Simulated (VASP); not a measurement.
# Nb2AlC (P6_3/mmc) in VASP: a series of runs

The runs below take Nb2AlC through single point, with PBEsol.

Program: VASP 6.6.1. These are calculated values, not measurements. Logs are shortened: lines on timing, memory, paths and dates and some standing lists are left out, and cuts for length are marked.

### Step 1. The cell of the first run

It takes space group P6_3/mmc (No. 194, hexagonal). The conventional cell has a = 3.059 Å, b = 3.059 Å, c = 13.714 Å, α = 90.00°, β = 90.00°, γ = 120.00°. Within 3.7 Å of Al (site symmetry -6m2) lie 6 Nb at 2.82 Å and 6 Al at 3.06 Å. Nb (site symmetry 3m) has 3 C at 2.15 Å and 3 Al at 2.82 Å within 2.9 Å. C (site symmetry -3m) has 6 Nb at 2.15 Å within 2.9 Å.

### Step 2. Single point, PBEsol (13.89 Å³/atom)

INCAR reads:

```
SYSTEM = Nb2AlC
PREC     = Accurate       ! precision mode
ENCUT    = 520            ! plane-wave cutoff, eV
EDIFF    = 1E-6           ! SCF threshold, eV
ISMEAR   = 0              ! smearing method
SIGMA    = 0.1            ! smearing width, eV
LREAL    = .False.        ! projectors in reciprocal space
LASPH    = .True.         ! aspherical terms in the spheres
NELM     = 60             ! most SCF steps
ALGO     = Normal         ! electronic algorithm
ISIF     = 2              ! what is computed and relaxed
LWAVE    = .False.        ! write WAVECAR
LCHARG   = .False.        ! write CHGCAR
GGA      = PS             ! functional
NBANDS   = 43             ! bands
```

KPOINTS reads:

```
Automatic mesh
0
Gamma
  12 12 4
  0 0 0
```

POSCAR reads:

```
Nb2AlC
1.0
    3.0589012877      0.0000000000      0.0000000000
   -1.5294506438      2.6490862228      0.0000000000
    0.0000000000      0.0000000000     13.7138678014
Al Nb C
2 4 2
Direct
    0.3333333333      0.6666666667      0.7500000000
    0.6666666667      0.3333333333      0.2500000000
    0.3333333333      0.6666666667      0.0899667609
    0.6666666667      0.3333333333      0.5899667609
    0.6666666667      0.3333333333      0.9100332391
    0.3333333333      0.6666666667      0.4100332391
    0.0000000000      0.0000000000      0.0000000000
    0.0000000000      0.0000000000      0.5000000000
```

Potentials or basis: VASP PAW PBE potentials, release 64 (Al, Nb_sv, C).

Launch:

```sh
> cat potpaw_PBE.64/Al/POTCAR potpaw_PBE.64/Nb_sv/POTCAR potpaw_PBE.64/C/POTCAR > POTCAR
> mpirun -np 1 vasp_std > vasp.out
```

OUTCAR:

```text
SYSTEM = Nb2AlC
   PREC = Accurate
   ENCUT = 520
   EDIFF = 1E-6
   ISMEAR = 0
   LREAL = .False.
   LASPH = .True.
   NELM = 60
   ISIF = 2
   GGA = PS

 ion  position               nearest neighbor table
   1  0.333  0.667  0.750-   4 2.82   5 2.82   4 2.82   5 2.82   4 2.82   5 2.82
   2  0.667  0.333  0.250-   3 2.82   6 2.82   3 2.82   6 2.82   3 2.82   6 2.82
   3  0.333  0.667  0.090-   7 2.15   7 2.15   7 2.15   2 2.82   2 2.82   2 2.82   5 3.03   5 3.03
                             5 3.03
   4  0.667  0.333  0.590-   8 2.15   8 2.15   8 2.15   1 2.82   1 2.82   1 2.82   6 3.03   6 3.03
                             6 3.03
   5  0.667  0.333  0.910-   7 2.15   7 2.15   7 2.15   1 2.82   1 2.82   1 2.82   3 3.03   3 3.03
                             3 3.03
   6  0.333  0.667  0.410-   8 2.15   8 2.15   8 2.15   2 2.82   2 2.82   2 2.82   4 3.03   4 3.03
                             4 3.03
   7  0.000  0.000  0.000-   3 2.15   5 2.15   3 2.15   5 2.15   5 2.15   3 2.15
   8  0.000  0.000  0.500-   4 2.15   6 2.15   6 2.15   4 2.15   4 2.15   6 2.15

  LATTYP: Found a hexagonal cell.
 ALAT       =     3.0589012877
 C/A-ratio  =     4.4832658891

  Lattice vectors:

 A1 = (   3.0589012877,   0.0000000000,   0.0000000000)
 A2 = (  -1.5294506438,   2.6490862228,   0.0000000000)
 A3 = (   0.0000000000,   0.0000000000,  13.7138678014)

Analysis of symmetry for initial positions (statically):
=====================================================================
 Subroutine PRICEL returns:
 Original cell was already a primitive cell.

 Routine SETGRP: Setting up the symmetry group for a
 hexagonal supercell.

 Subroutine GETGRP returns: Found 24 space group operations
 (whereof 12 operations were pure point group operations)
 out of a pool of 24 trial point group operations.

The static configuration has the point symmetry D_3d.
 The point group associated with its full space group is D_6h.

Analysis of symmetry for dynamics (positions and initial velocities):
=====================================================================
 Subroutine PRICEL returns:
 Original cell was already a primitive cell.

 Routine SETGRP: Setting up the symmetry group for a
 hexagonal supercell.

 Subroutine GETGRP returns: Found 24 space group operations
 (whereof 12 operations were pure point group operations)
 out of a pool of 24 trial point group operations.

The dynamic configuration has the point symmetry D_3d.
 The point group associated with its full space group is D_6h.

 Subroutine INISYM returns: Found 24 space group operations
[... 115 lines left out ...]
   ISIF   =      2    stress and relaxation
   ISYM   =      2    0-nonsym 1-usesym 2-fastsym
   POTIM  = 0.5000    time-step for ionic-motion
   TEBEG  =    0.0;   TEEND  =   0.0 temperature during run
   PSTRESS=    0.0 pullay stress
   NELECT =      66.0000    total number of electrons
   NUPDOWN=      -1.0000    fix difference up-down
   EMIN   =  10.00;   EMAX   =-10.00  energy-range for DOS
   EFERMI =   0.00;   METHOD = LEGACY
   ISMEAR =     0;   SIGMA  =   0.10  broadening in eV -4-tet -1-fermi 0-gaus
   EFERMI_NEDOS =   21; number of points for ismear=-14 and -15
   IALGO  =     38    algorithm
   IMIX   =      4    mixing-type and parameters
     AMIX     =   0.40;   BMIX     =  1.00
     AMIX_MAG =   1.60;   BMIX_MAG =  1.00
  volume/ion in A,a.u.               =      13.89        93.74
  Fermi-wavevector in a.u.,A,eV,Ry     =   1.376097  2.600446 25.764567  1.893642
  Thomas-Fermi vector in A             =   2.501373
   LORBIT       =      0    0 simple, 1 ext, 2 COOP (PROOUT), +10 PAW based schemes
   GGA     = PS    functional components
   LHFCALC =     F    Hartree Fock is set to
   AEXX    =    0.0000 exact exchange contribution
   IVDW    =     0    specifies the selected vdW correction
   LEPSILON=     F    determine dielectric tensor
   LRPA    =     F    only Hartree local field effects (RPA)
 non-spin polarized calculation
 Gauss-broadening in eV      SIGMA  =   0.10
  energy-cutoff  :      520.00
  volume of cell :      111.13
 maximum number of plane-waves:      3014
 NGX is ok and might be reduce to    24
   NGX = 11   NGY = 11   NGZ = 51

 number of electron      66.0000005 magnetization

 Free energy of the ion-electron system (eV)
  ---------------------------------------------------
  ext. energy  EPLUGINS =         0.00000000
  ---------------------------------------------------
  free energy    TOTEN  =       -75.93393200 eV

  energy without entropy =      -75.92156463  energy(sigma->0) =      -75.92774831

 E-fermi :  10.8487     XC(G=0): -12.2523

 val. band max:       10.7869335254   @ k =   0.3333   0.1667   0.0000
 cond. band min:      10.8641672674   @ k =   0.0833   0.0833   0.0000
 fundamental gap:      0.0772337420
 Fermi energy:        10.8487465946

 k-point     1 :       0.0000    0.0000    0.0000
  band No.  band energies     occupation
      1     -44.0743      2.00000
      2     -44.0741      2.00000
      3     -43.9817      2.00000
      4     -43.9814      2.00000
      5     -20.6352      2.00000
      6     -20.6257      2.00000
[... 1093 lines left out ...]
     42      13.5829      0.00000
     43      14.5928      0.00000

 [... further k-points ...]

------------------------ aborting loop because EDIFF is reached ----------------------------------------

  FORCE on cell =-STRESS in cart. coord.  units (eV):
  Direction    XX          YY          ZZ          XY          YZ          ZX
  --------------------------------------------------------------------------------------
  -------------------------------------------------------------------------------------
  Total        4.0040630      4.0040630      4.0937865      0.0000000      0.0000000      0.0000000
  in kB       57.7284593     57.7284593     59.0220460      0.0000000      0.0000000      0.0000000
  external PRESSURE =      58.1596549 kB  Pullay stress =       0.0000000 kB

 VOLUME and BASIS-vectors are now :
 -----------------------------------------------------------------------------
  energy-cutoff  :      520.00
  volume of cell :      111.13
      direct lattice vectors                 reciprocal lattice vectors
     3.058901288  0.000000000  0.000000000     0.326914766  0.188744328  0.000000000
    -1.529450644  2.649086223  0.000000000     0.000000000  0.377488657  0.000000000
     0.000000000  0.000000000 13.713867801     0.000000000  0.000000000  0.072918889

 POSITION                                       TOTAL-FORCE (eV/Angst)
 -----------------------------------------------------------------------------------
     -0.00000      1.76606     10.28540        -0.000000      0.000000      0.000000
      1.52945      0.88303      3.42847        -0.000000      0.000000      0.000000
     -0.00000      1.76606      1.23379         0.000000      0.000000     -0.018511
      1.52945      0.88303      8.09073         0.000000      0.000000     -0.018511
      1.52945      0.88303     12.48008         0.000000     -0.000000      0.018511
     -0.00000      1.76606      5.62314        -0.000000      0.000000      0.018511
      0.00000      0.00000      0.00000        -0.000000      0.000000      0.000000
      0.00000      0.00000      6.85693        -0.000000      0.000000      0.000000
 -----------------------------------------------------------------------------------
    total drift:                               -0.000000      0.000000     -0.000000

  FREE ENERGIE OF THE ION-ELECTRON SYSTEM (eV)
  ---------------------------------------------------
  free  energy   TOTEN  =       -75.9339319956 eV

  energy  without entropy=      -75.9215646273  energy(sigma->0) =      -75.92774831
```

stdout:

```text
POSCAR found type information on POSCAR AlNbC
 POSCAR found :  3 types and       8 ions
 scaLAPACK will be used
 -----------------------------------------------------------------------------
|                                                                             |
|                                                                             |
|     You enforced a specific xc type in the INCAR file but a different       |
|     I HOPE YOU KNOW WHAT YOU ARE DOING!                                     |
|                                                                             |
 -----------------------------------------------------------------------------

 LDA part: xc-table for (Slater+PW92), standard interpolation
 POSCAR, INCAR and KPOINTS ok, starting setup
 FFT: planning ... GRIDC
 FFT: planning ... GRID_SOFT
 FFT: planning ... GRID
 WAVECAR not read
 entering main loop
```

It took 7.5 min on 1 thread of Intel Xeon 8259CL, shared host; peak memory 0.38 GiB.

Results:

```
Free energy            : -75.9339 eV
Pressure               : 5.8 GPa
Largest force          : 0.019 eV/Å
Band gap on the k mesh : zero (bands 33 and 34 overlap by 2.59 eV)
```

Forces on the atoms (eV/Å):
```
Al   0.000  0.000  0.000
Al   0.000  0.000  0.000
Nb   0.000  0.000 -0.019
Nb   0.000  0.000 -0.019
Nb   0.000  0.000  0.019
Nb   0.000  0.000  0.019
C    0.000  0.000  0.000
C    0.000  0.000  0.000
```

Caveat: the cell stands under pressure; the PAW data sets were made with another functional, which shifts forces and pressure a little.

(Continued in part 2 of 2.)
